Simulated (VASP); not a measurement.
# YF3 (Pnma) in VASP: single point with PBEsol

Aim: the single point of YF3 with PBEsol.

Everything below comes from runs of VASP 6.6.1. Logs are shortened: lines on timing, memory, paths and dates and some standing lists are left out, and cuts for length are marked.

## 1. The cell of the first run

Symmetry: Pnma, No. 62, orthorhombic system. Conventional cell: a = 6.325 Å, b = 6.840 Å, c = 4.375 Å, α = 90.00°, β = 90.00°, γ = 90.00°. Y (site symmetry m) has 9 F at 2.28 to 2.51 Å within 3.0 Å. F (site symmetry m) has 3 Y at 2.28 to 2.51 Å and 10 F at 2.57 to 2.91 Å within 3.0 Å. F (site symmetry 1) has 3 Y at 2.28 to 2.30 Å and 9 F at 2.50 to 2.91 Å within 3.0 Å.

## 2. Single point, PBEsol

The input, INCAR:

```
PREC = Accurate
ENCUT = 520
EDIFF = 1E-6
ISMEAR = 0
SIGMA = 0.02
LREAL = Auto
LASPH = T
NELM = 100
ALGO = Normal
ISIF = 2
LWAVE = F
LCHARG = T
GGA = PS
LELF = T
LVHAR = T
NBANDS = 78
```

The input, KPOINTS:

```
regular mesh
0
Gamma
  4 4 6
```

The input, POSCAR:

```
YF3
1.0
    6.3249598606      0.0000000000      0.0000000000
    0.0000000000      6.8403411929      0.0000000000
    0.0000000000      0.0000000000      4.3747462236
Y F
4 12
Direct
    0.3690165798      0.2500000000      0.0609273659
    0.1309834202      0.7500000000      0.5609273659
    0.8690165798      0.2500000000      0.4390726341
    0.6309834202      0.7500000000      0.9390726341
    0.5232719404      0.2500000000      0.5900634710
    0.9767280596      0.7500000000      0.0900634710
    0.0232719404      0.2500000000      0.9099365290
    0.4767280596      0.7500000000      0.4099365290
    0.1650486617      0.0631240346      0.3774090410
    0.3349513383      0.9368759654      0.8774090410
    0.6650486617      0.4368759654      0.1225909590
    0.8349513383      0.5631240346      0.6225909590
    0.8349513383      0.9368759654      0.6225909590
    0.6650486617      0.0631240346      0.1225909590
    0.3349513383      0.5631240346      0.8774090410
    0.1650486617      0.4368759654      0.3774090410
```

Potentials or basis: VASP PAW PBE potentials, release 64 (Y_sv, F).

Started as:

```
> cat potpaw_PBE.64/Y_sv/POTCAR potpaw_PBE.64/F/POTCAR > POTCAR
> mpirun -np 1 vasp_std > vasp.out
```

OUTCAR:

```text
PREC = Accurate
   ENCUT = 520
   EDIFF = 1E-6
   ISMEAR = 0
   LREAL = Auto
   LASPH = T
   NELM = 100
   ISIF = 2
   GGA = PS

 ion  position               nearest neighbor table
   1  0.369  0.250  0.061-   5 2.28  11 2.28  14 2.28   9 2.28  16 2.28   7 2.28  15 2.30  10 2.30
                             5 2.51   3 3.57   3 3.57   4 3.84   4 3.84   3 4.17   3 4.17   2 4.33
   2  0.131  0.750  0.561-   6 2.28  12 2.28  13 2.28  10 2.28  15 2.28   8 2.28   9 2.30  16 2.30
                             6 2.51   4 3.57   4 3.57   3 3.84   3 3.84   4 4.17   4 4.17   1 4.33
   3  0.869  0.250  0.439-   7 2.28   9 2.28  16 2.28  14 2.28  11 2.28   5 2.28  12 2.30  13 2.30
                             7 2.51   1 3.57   1 3.57   2 3.84   2 3.84   1 4.17   1 4.17   4 4.33
   4  0.631  0.750  0.939-   8 2.28  10 2.28  15 2.28  13 2.28  12 2.28   6 2.28  14 2.30  11 2.30
                             8 2.51   2 3.57   2 3.57   1 3.84   1 3.84   2 4.17   2 4.17   3 4.33
   5  0.523  0.250  0.590-   1 2.28   3 2.28   1 2.51
   6  0.977  0.750  0.090-   2 2.28   4 2.28   2 2.51
   7  0.023  0.250  0.910-   3 2.28   1 2.28   3 2.51
   8  0.477  0.750  0.410-   4 2.28   2 2.28   4 2.51
   9  0.165  0.063  0.377-   3 2.28   1 2.28   2 2.30
  10  0.335  0.937  0.877-   4 2.28   2 2.28   1 2.30
  11  0.665  0.437  0.123-   1 2.28   3 2.28   4 2.30
  12  0.835  0.563  0.623-   2 2.28   4 2.28   3 2.30
  13  0.835  0.937  0.623-   2 2.28   4 2.28   3 2.30
  14  0.665  0.063  0.123-   1 2.28   3 2.28   4 2.30
  15  0.335  0.563  0.877-   4 2.28   2 2.28   1 2.30
  16  0.165  0.437  0.377-   3 2.28   1 2.28   2 2.30

  LATTYP: Found a simple orthorhombic cell.
 ALAT       =     4.3747462236
 B/A-ratio  =     1.4457889755
 C/A-ratio  =     1.5635972565

  Lattice vectors:

 A1 = (   0.0000000000,   0.0000000000,   4.3747462236)
 A2 = (   6.3249598606,   0.0000000000,   0.0000000000)
 A3 = (   0.0000000000,   6.8403411929,   0.0000000000)

Analysis of symmetry for initial positions (statically):
=====================================================================
 Subroutine PRICEL returns:
 Original cell was already a primitive cell.

 Routine SETGRP: Setting up the symmetry group for a
 simple orthorhombic supercell.

 Subroutine GETGRP returns: Found  8 space group operations
 (whereof  2 operations were pure point group operations)
 out of a pool of  8 trial point group operations.

The static configuration has the point symmetry S_2 .
 The point group associated with its full space group is D_2h.

Analysis of symmetry for dynamics (positions and initial velocities):
=====================================================================
 Subroutine PRICEL returns:
 Original cell was already a primitive cell.

 Routine SETGRP: Setting up the symmetry group for a
 simple orthorhombic supercell.

 Subroutine GETGRP returns: Found  8 space group operations
 (whereof  2 operations were pure point group operations)
 out of a pool of  8 trial point group operations.

The dynamic configuration has the point symmetry S_2 .
 The point group associated with its full space group is D_2h.

 Subroutine INISYM returns: Found  8 space group operations
 (whereof  2 operations are pure point group operations),
 and found     1 'primitive' translations

----------------------------------------------------------------------------------------

                                     Primitive cell

  volume of cell :     189.2729

  direct lattice vectors                    reciprocal lattice vectors
     6.324959861  0.000000000  0.000000000     0.158103770  0.000000000  0.000000000
     0.000000000  6.840341193  0.000000000     0.000000000  0.146191538  0.000000000
     0.000000000  0.000000000  4.374746224     0.000000000  0.000000000  0.228584688

  length of vectors
     6.324959861  6.840341193  4.374746224     0.158103770  0.146191538  0.228584688

  position of ions in fractional coordinates (direct lattice)
     0.369016580  0.250000000  0.060927366
     0.130983420  0.750000000  0.560927366
     0.869016580  0.250000000  0.439072634
     0.630983420  0.750000000  0.939072634
     0.523271940  0.250000000  0.590063471
     0.976728060  0.750000000  0.090063471
[... 8 lines left out ...]
     0.334951338  0.563124035  0.877409041
     0.165048662  0.436875965  0.377409041

  ion indices of the primitive-cell ions
   primitive index   ion index
                 1           1
                 2           2
                 3           3
                 4           4
                 5           5
                 6           6
[... 8 lines left out ...]
                15          15
                16          16

----------------------------------------------------------------------------------------

 KPOINTS: regular mesh

Automatic generation of k-mesh.
 Grid dimensions read from file:
 generate k-points for:    4    4    6

 Generating k-lattice:

  Cartesian coordinates                     Fractional coordinates (reciprocal lattice)
     0.039525943  0.000000000  0.000000000     0.250000000  0.000000000  0.000000000
     0.000000000  0.036547885  0.000000000     0.000000000  0.250000000  0.000000000
     0.000000000  0.000000000  0.038097448     0.000000000  0.000000000  0.166666667

  Length of vectors
     0.039525943  0.036547885  0.038097448

  Shift w.r.t. Gamma in fractional coordinates (k-lattice)
     0.000000000  0.000000000  0.000000000

 Subroutine IBZKPT returns following result:
 ===========================================

 Found     36 irreducible k-points:

 Following reciprocal coordinates:
            Coordinates               Weight
  0.000000  0.000000  0.000000      1.000000
  0.250000  0.000000  0.000000      2.000000
  0.500000  0.000000  0.000000      1.000000
  0.000000  0.250000  0.000000      2.000000
  0.250000  0.250000  0.000000      4.000000
  0.500000  0.250000  0.000000      2.000000
[... 16 lines left out ...]
  0.250000  0.250000  0.333333      8.000000
  0.500000  0.250000  0.333333      4.000000
 [... further k-points ...]
   k-points           NKPTS =     36   k-points in BZ     NKDIM =     36   number of bands    NBANDS=     78
   number of dos      NEDOS =    301   number of ions     NIONS =     16
   total plane-waves  NPLWV =  93312
   dimension x,y,z NGX =    48 NGY =   54 NGZ =   36
   dimension x,y,z NGXF=    96 NGYF=  108 NGZF=   72
   ions per type =               4  12
   NGX,Y,Z   is equivalent  to a cutoff of  12.62, 13.12, 13.68 a.u.
   NGXF,Y,Z  is equivalent  to a cutoff of  25.23, 26.25, 27.36 a.u.
 SYSTEM =  unknown system
   PREC   = accura    normal or accurate (medium, high low for compatibility)
   ISTART =      0    job   : 0-new  1-cont  2-samecut
   ICHARG =      2    charge: 1-file 2-atom 10-const
   ISPIN  =      1    spin polarized calculation?
   LNONCOLLINEAR =      F non collinear calculations
   LSORBIT =      F    spin-orbit coupling
   LASPH  =      T    aspherical Exc in radial PAW
   ENCUT  =  520.0 eV  38.22 Ry    6.18 a.u.  11.76 12.72  8.13*2*pi/ulx,y,z
   NELM   =    100;   NELMIN=  2; NELMDL= -5     # of ELM steps
   EDIFF  = 0.1E-05   stopping-criterion for ELM
   LREAL  =      T    real-space projection
   EDIFFG = 0.1E-04   stopping-criterion for IOM
   NSW    =      0    number of steps for IOM
   IBRION =     -1    ionic relax: 0-MD 1-quasi-New 2-CG
   NFREE  =      0    steps in history (QN), initial steepest desc. (CG)
   ISIF   =      2    stress and relaxation
   ISYM   =      2    0-nonsym 1-usesym 2-fastsym
   POTIM  = 0.5000    time-step for ionic-motion
   TEBEG  =    0.0;   TEEND  =   0.0 temperature during run
   PSTRESS=    0.0 pullay stress
   NELECT =     128.0000    total number of electrons
   NUPDOWN=      -1.0000    fix difference up-down
   EMIN   =  10.00;   EMAX   =-10.00  energy-range for DOS
   EFERMI =   0.00;   METHOD = LEGACY
   ISMEAR =     0;   SIGMA  =   0.02  broadening in eV -4-tet -1-fermi 0-gaus
   EFERMI_NEDOS =   21; number of points for ismear=-14 and -15
   IALGO  =     38    algorithm
   IMIX   =      4    mixing-type and parameters
     AMIX     =   0.40;   BMIX     =  1.00
     AMIX_MAG =   1.60;   BMIX_MAG =  1.00
  volume/ion in A,a.u.               =      11.83        79.83
  Fermi-wavevector in a.u.,A,eV,Ry     =   1.436973  2.715486 28.094563  2.064892
  Thomas-Fermi vector in A             =   2.556102
   LORBIT       =      0    0 simple, 1 ext, 2 COOP (PROOUT), +10 PAW based schemes
   GGA     = PS    functional components
   LHFCALC =     F    Hartree Fock is set to
   AEXX    =    0.0000 exact exchange contribution
   IVDW    =     0    specifies the selected vdW correction
   LEPSILON=     F    determine dielectric tensor
   LRPA    =     F    only Hartree local field effects (RPA)
 non-spin polarized calculation
 Gauss-broadening in eV      SIGMA  =   0.02
  energy-cutoff  :      520.00
  volume of cell :      189.27
 maximum number of plane-waves:      5136
 NGX is ok and might be reduce to    48
   NGX = 23   NGY = 25   NGZ = 17

 number of electron     128.0000011 magnetization

 Free energy of the ion-electron system (eV)
  ---------------------------------------------------
  ext. energy  EPLUGINS =         0.00000000
  ---------------------------------------------------
  free energy    TOTEN  =      -117.34452915 eV

  energy without entropy =     -117.34452915  energy(sigma->0) =     -117.34452915

 E-fermi :  -0.2091     XC(G=0): -10.9199

 val. band max:       -0.3897108867   @ k =   0.0000   0.0000   0.5000
 cond. band min:       7.4731361580   @ k =   0.0000   0.0000   0.5000
 fundamental gap:      7.8628470447
 Fermi energy:        -0.2091128762

 k-point     1 :       0.0000    0.0000    0.0000
  band No.  band energies     occupation
      1     -38.9715      2.00000
      2     -38.9405      2.00000
      3     -38.9138      2.00000
      4     -38.9052      2.00000
      5     -21.9053      2.00000
      6     -21.7489      2.00000
[... 68 lines left out ...]
     75       8.7239      0.00000
     76       8.9927      0.00000
[... 1815 lines left out ...]
     75       8.9857      0.00000
     76       8.9857      0.00000

 [... further k-points ...]

 [bands above 76 left out]

------------------------ aborting loop because EDIFF is reached ----------------------------------------

  FORCE on cell =-STRESS in cart. coord.  units (eV):
  Direction    XX          YY          ZZ          XY          YZ          ZX
  --------------------------------------------------------------------------------------
  -------------------------------------------------------------------------------------
  Total       -0.1308006     -0.3081562     -0.3452488      0.0000000      0.0000000      0.0000000
  in kB       -1.1072148     -2.6085137     -2.9224989      0.0000000      0.0000000      0.0000000
  external PRESSURE =      -2.2127425 kB  Pullay stress =       0.0000000 kB

 VOLUME and BASIS-vectors are now :
 -----------------------------------------------------------------------------
  energy-cutoff  :      520.00
  volume of cell :      189.27
      direct lattice vectors                 reciprocal lattice vectors
     6.324959861  0.000000000  0.000000000     0.158103770  0.000000000  0.000000000
     0.000000000  6.840341193  0.000000000     0.000000000  0.146191538  0.000000000
     0.000000000  0.000000000  4.374746224     0.000000000  0.000000000  0.228584688

 POSITION                                       TOTAL-FORCE (eV/Angst)
 -----------------------------------------------------------------------------------
      2.33402      1.71009      0.26654        -0.003691      0.000000     -0.002052
      0.82846      5.13026      2.45391         0.003691      0.000000     -0.002052
      5.49649      1.71009      1.92083        -0.003691      0.000000      0.002052
      3.99094      5.13026      4.10820         0.003691     -0.000000      0.002052
      3.30967      1.71009      2.58138        -0.003191     -0.000000     -0.001022
      6.17777      5.13026      0.39400         0.003191      0.000000     -0.001022
[... 8 lines left out ...]
      2.11855      3.85196      3.83844        -0.003411     -0.002817      0.001275
      1.04393      2.98838      1.65107         0.003411      0.002817      0.001275
 -----------------------------------------------------------------------------------
    total drift:                               -0.000000     -0.000000      0.000000

  FREE ENERGIE OF THE ION-ELECTRON SYSTEM (eV)
  ---------------------------------------------------
  free  energy   TOTEN  =      -117.3445291527 eV

  energy  without entropy=     -117.3445291527  energy(sigma->0) =     -117.34452915
```

Wall time 16 min (1 thread of Intel Xeon Platinum 8375C at 2.90GHz (Ice Lake), shared host); peak memory 0.5 GiB.

Results:

* Free energy: -117.3445 eV
* Pressure: -0.2 GPa
* Largest force: 0.005 eV/Å
* Band gap on the k mesh: 7.86 eV

Forces on the atoms (eV/Å):
```
Y   -0.004  0.000 -0.002
Y    0.004  0.000 -0.002
Y   -0.004  0.000  0.002
Y    0.004  0.000  0.002
F   -0.003  0.000 -0.001
F    0.003  0.000 -0.001
F   -0.003  0.000  0.001
F    0.003  0.000  0.001
F    0.003 -0.003  0.001
F   -0.003  0.003  0.001
F    0.003  0.003 -0.001
F   -0.003 -0.003 -0.001
F   -0.003  0.003 -0.001
F    0.003 -0.003 -0.001
F   -0.003 -0.003  0.001
F    0.003  0.003  0.001
```

Caveat: the PAW data sets were made with another functional, which shifts forces and pressure a little. A k mesh can miss the band edges.
